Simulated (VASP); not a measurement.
# H on the Cu site in a supercell of Cu2O (Cuprite), part 8 of 11

Wanted: what H on the Cu site costs in Cu2O (Cuprite) and how the lattice relaxes round it. The start is a cell from a database of measured crystal structures.

VASP 6.6.1, plane waves and PAW; the level of theory is named at each step.

So far. Step 9 (Going on with the relaxation, charge 0): The 2 first neighbours (O) lie 1.87 Å from the site in the perfect crystal and 1.40 Å on average from the atom on it after the relaxation (-24.8 %, spread from 1.02 to 1.79 Å).

The database entry behind the starting cell differs from later determinations by our own check (0.1 to 0.3 % short, probably kX units), so it need not match the best structure at ambient conditions.

### 12. Relaxing the defect, charge 2

This step: PBE, no spin polarisation; plane waves and PAW (H, Cu, O) (VASP 6.6.1).

This cell carries charge +2, set by NELECT and balanced by a uniform background.

File INCAR:

```
SYSTEM = Cu15HO8
PREC = Normal
ENCUT = 400
EDIFF = 1E-05
NELM = 120
ISMEAR = 0
SIGMA = 0.05
LREAL = Auto
ALGO = Fast
GGA = PE
NELECT = 212
NBANDS = 131
LORBIT = 11
LWAVE = True
LCHARG = .FALSE.
NCORE = 4
IBRION = 2
NSW = 50
ISIF = 2
EDIFFG = -0.03
POTIM = 0.4
MAXMIX = 40
ISYM = 0
```

File POSCAR:

```
Cu15HO8
1.0
   -4.3088677702      4.3088677702      4.3088677702
    4.3088677702     -4.3088677702      4.3088677702
    4.3088677702      4.3088677702     -4.3088677702
H Cu O
1 15 8
Direct
    0.5040105300      0.7523533600      0.5040632600
    0.0000000000      0.2500000000      0.5000000000
    0.0000000000      0.7500000000      0.0000000000
    0.5000000000      0.2500000000      0.0000000000
    0.4977545300      0.4957579100      0.7468691400
    0.0000000000      0.0000000000      0.7500000000
    0.9991330100      0.4973063700      0.2463826900
    0.5080094900      0.0025451700      0.2535454600
    0.7428155700      0.4899535000      0.4839859000
    0.2515002700      0.9992868100      0.4992740100
    0.2448143300      0.5060580900      0.0035014500
    0.7500000000      0.0000000000      0.0000000000
    0.2448457100      0.2487936200      0.2424733800
    0.7433489100      0.7480010600      0.2461068500
    0.7500000000      0.2500000000      0.7500000000
    0.2483613800      0.7485699000      0.7504562800
    0.5042192600      0.5031838900      0.5051692800
    0.0000000000      0.0000000000      0.5000000000
    0.0000000000      0.5000000000      0.0000000000
    0.5000000000      0.0000000000      0.0000000000
    0.0000000000      0.0000000000      0.0000000000
    0.5000000000      0.5000000000      0.0000000000
    0.4969042900      0.9950800900      0.5034638700
    0.0000000000      0.5000000000      0.5000000000
```

File KPOINTS:

```
Automatic mesh
0
Gamma
2 2 2
0 0 0
```

The projector-augmented-wave data sets are H, Cu and O (PBE family, release 64).

Run with:

```bash
> mpirun -np 4 vasp_std
```

The log of the run:

```text
[... set-up lines as in an earlier step ...]
 entering main loop
       N       E                     dE             d eps       ncg     rms          rms(c)
DAV:   1     0.239206300212E+04    0.23921E+04   -0.74393E+04  2096   0.204E+03
DAV:   2     0.474910296649E+03   -0.19172E+04   -0.18241E+04  2096   0.514E+02
DAV:   3    -0.502148772836E+02   -0.52513E+03   -0.48680E+03  2478   0.269E+02
DAV:   4    -0.137256312731E+03   -0.87041E+02   -0.81611E+02  3191   0.117E+02
DAV:   5    -0.141075278326E+03   -0.38190E+01   -0.37299E+01  3032   0.342E+01BRMIX: very serious problems
 the old and the new charge density differ
 old charge density:   214.00000 new  212.00006
    0.405E+01
RMM:   6    -0.134843751709E+03    0.62315E+01   -0.27395E+02  2164   0.108E+02    0.334E+01
RMM:   7    -0.115365787599E+03    0.19478E+02   -0.90640E+01  2342   0.625E+01    0.877E+00
RMM:   8    -0.114626719324E+03    0.73907E+00   -0.46241E+00  2463   0.936E+00    0.619E+00
RMM:   9    -0.114443668035E+03    0.18305E+00   -0.11057E+00  2351   0.568E+00    0.476E+00
[...]
RMM:  17    -0.114202409889E+03    0.10767E-03   -0.65261E-04  2165   0.114E-01    0.689E-02
RMM:  18    -0.114202389801E+03    0.20088E-04   -0.25632E-04  2216   0.726E-02    0.486E-02
RMM:  19    -0.114202387638E+03    0.21633E-05   -0.90332E-05  1906   0.499E-02
   1 F= -.11420239E+03 E0= -.11419154E+03  d E =-.114202E+03
[... from here on, the cycles between the ionic steps are left out ...]
   2 F= -.11448944E+03 E0= -.11447841E+03  d E =-.287050E+00
   5 F= -.11552699E+03 E0= -.11551492E+03  d E =-.102479E+01
   9 F= -.11571676E+03 E0= -.11570574E+03  d E =-.151896E+00
  13 F= -.11642315E+03 E0= -.11641355E+03  d E =-.193115E+00
  17 F= -.11657615E+03 E0= -.11656410E+03  d E =-.835898E-01
  21 F= -.11659424E+03 E0= -.11658157E+03  d E =-.328621E-02
  25 F= -.11660035E+03 E0= -.11658825E+03  d E =-.607127E-02
  29 F= -.11661070E+03 E0= -.11659907E+03  d E =-.731198E-02
  33 F= -.11661607E+03 E0= -.11660506E+03  d E =-.480607E-02
  37 F= -.11662306E+03 E0= -.11661206E+03  d E =-.409878E-02
  41 F= -.11662811E+03 E0= -.11661721E+03  d E =-.505699E-02
  45 F= -.11663273E+03 E0= -.11662194E+03  d E =-.122346E-02
  49 F= -.11663519E+03 E0= -.11662453E+03  d E =-.220620E-02
  50 F= -.11663496E+03 E0= -.11662445E+03  d E =-.197710E-02
[...]
opt :   2.8412  next Energy=  -116.635506 (dE=-0.252E-02)
 writing wavefunctions
```

Wall time 30 min (4 MPI ranks of AMD EPYC 7R43, shared host); peak memory 0.65 GiB.

OUTCAR, selected parts (step 12):

```text
 ion  position               nearest neighbor table
   1  0.504  0.752  0.504-
   2  0.000  0.250  0.500-  18 1.87  24 1.87
   3  0.000  0.750  0.000-  19 1.87  21 1.87
   4  0.500  0.250  0.000-  20 1.87  22 1.87
   5  0.498  0.496  0.747-  17 1.84  22 1.87
   6  0.000  0.000  0.750-  18 1.87  21 1.87
   7  0.999  0.497  0.246-  19 1.85  24 1.88
   8  0.508  0.003  0.254-  20 1.87  23 1.91
   9  0.743  0.490  0.484-  24 1.86  17 1.87
  10  0.252  0.999  0.499-  23 1.83  18 1.88
  11  0.245  0.506  0.004-  19 1.80  22 1.93
  12  0.750  0.000  0.000-  20 1.87  21 1.87
  13  0.245  0.249  0.242-  21 1.83  17 1.93
  14  0.743  0.748  0.246-  22 1.83  18 1.90
  15  0.750  0.250  0.750-  19 1.87  23 1.88
[...]
23  0.497  0.995  0.503-  10 1.83  15 1.88   8 1.91
  24  0.000  0.500  0.500-   9 1.86  16 1.86   2 1.87   7 1.88

 k-point     1 :       0.0000    0.0000    0.0000
  band No.  band energies     occupation
    ...
    100       3.1357      2.00000
    101       3.1442      2.00000
    102       3.1457      2.00000
    103       3.2764      2.00000
    104       3.2772      2.00000
    105       3.5962      0.07561
    106       3.7402      0.00000
    107       3.7410      0.00000
    108       4.1963      0.00000
    109       5.4024      0.00000
    ...

  Total      -32.6205384    -32.6051602    -32.6173764      0.4636021      0.4244937     -0.5452865
  in kB     -163.3248303   -163.2478348   -163.3089988      2.3211676      2.1253590     -2.7301456
  external PRESSURE =    -163.2938880 kB  Pullay stress =       0.0000000 kB

 POSITION                                       TOTAL-FORCE (eV/Angst)
 -----------------------------------------------------------------------------------
      3.52574      0.77691      3.52647         0.008010     -0.016270      0.018887
     -1.08096      5.38409      3.20652        -0.041553      0.045718     -0.045071
      3.22528     -3.20911      3.22685         0.018653     -0.008165      0.014021
      3.20693      5.38740     -1.08120        -0.023478      0.017202     -0.017262
      3.26656      3.10228      1.20207        -0.002914      0.051608     -0.048803
      3.22651      3.32069     -3.18257         0.047829      0.050018     -0.062414
     -1.08120      3.17924      5.29070         0.002968      0.019608     -0.009229
      3.08242     -0.96132      5.26539         0.025106      0.026077     -0.024098
      1.19960      3.10364      3.26398        -0.039566      0.038466     -0.007846
      5.26775     -0.96191      3.08203        -0.042225      0.035339      0.042582
      5.29263      3.17905     -1.07790        -0.017223      0.028797      0.004614
     -3.18329      3.31822      3.22838        -0.059619      0.058828      0.044207
      1.19711      1.03595      1.19741         0.047644      0.080307      0.046126
      0.98460      1.07319      5.43367        -0.011377      0.005065     -0.019582
[...]
-----------------------------------------------------------------------------------
    total drift:                                0.006588     -0.004124      0.007455

  FREE ENERGIE OF THE ION-ELECTRON SYSTEM (eV)
  ---------------------------------------------------
  free  energy   TOTEN  =      -116.6349603128 eV

  energy  without entropy=     -116.6139456874  energy(sigma->0) =     -116.62445300

[... 4 parts as in an earlier step ...]

[... 11 further parts left out ...]
[key lines of the parts left out:]
E-fermi :   3.5334
```

The steps of the relaxation (22 of 50):

```csv
step,energy less that of the first step (eV),largest force (eV/Å)
1,0.0000,1.6572
3,-0.2998,1.4910
6,8.8304,51.8157
8,-1.3625,1.0970
10,-1.5312,1.9897
13,-2.2208,1.2524
15,-2.2743,1.3666
17,-2.3738,0.4169
20,-2.3886,0.1759
22,-2.3919,0.3396
24,-2.3998,0.1473
27,-2.4046,0.1405
29,-2.4083,0.2635
31,-2.4124,0.1233
34,-2.4166,0.3711
36,-2.4206,0.1084
38,-2.4218,0.0987
41,-2.4257,0.1330
43,-2.4289,0.1540
45,-2.4303,0.0690
48,-2.4313,0.0725
50,-2.4326,0.1229
```

The atoms that moved most (Å):

```csv
atom,dx,dy,dz,length
H1,0.284,-0.325,0.285,0.517
O17,0.162,-0.212,0.171,0.317
O23,-0.215,0.175,-0.152,0.316
Cu15,-0.121,0.142,-0.122,0.223
Cu8,-0.141,0.077,-0.151,0.220
Cu9,0.204,-0.071,0.038,0.219
Cu10,-0.106,0.109,-0.156,0.218
Cu5,0.057,-0.124,0.139,0.195
```

Final coordinates:

```xyz
24
Lattice="-4.3089 4.3089 4.3089 4.3089 -4.3089 4.3089 4.3089 4.3089 -4.3089" Properties=species:S:1:pos:R:3 pbc="T T T"
H     3.5257    0.7769    3.5265
Cu    3.2279    1.0752   -1.1024
Cu    3.2253   -3.2091    3.2268
Cu   -1.1019    1.0785    3.2277
Cu    3.2666    3.1023    1.2021
Cu    3.2265    3.3207   -3.1826
Cu   -1.0812    3.1792    5.2907
Cu   -1.2264    3.3475    0.9565
Cu    1.1996    3.1036    3.2640
Cu    5.2678   -0.9619    3.0820
Cu    0.9838   -1.1298    3.2310
Cu   -3.1833    3.3182    3.2284
Cu    1.1971    1.0360    1.1974
Cu    0.9846    1.0732    5.4337
Cu    0.9559    5.5284    0.9549
Cu    5.4343    1.0740    0.9836
O     2.3344    1.9695    2.3350
O     2.1115    2.1909   -2.1560
O     2.1107   -2.1571    2.1117
O    -2.1546    2.1986    2.1107
O     0.0497    0.0836    0.0469
O    -0.0852   -0.0506    4.3571
O     4.1009    0.1981    4.1071
O     4.3518   -0.0522   -0.0899
```

The run used up its steps with a largest force of 0.12 eV/Å at its last finished step, so it is continued.

(Part 8 of 11 ends here.)

[Lines on the potential files, build, host, timing and source positions are cut from VASP's logs without a mark.]

[Logs are printed without paths, hosts, clocks, repeated set-up lines and the standing remarks that a program may print on its own settings, such as how far it seeks lower states.]

[Hosts, paths, dates, database ids (printed as entryN), source tags and the programs' standing remarks are cut or masked in the printed files.]

[In band tables of VASP the shares of atoms and orbitals are scaled to a sum of 1 inside the atoms' spheres.]

[Runs that stopped without an error message from VASP are left out.]
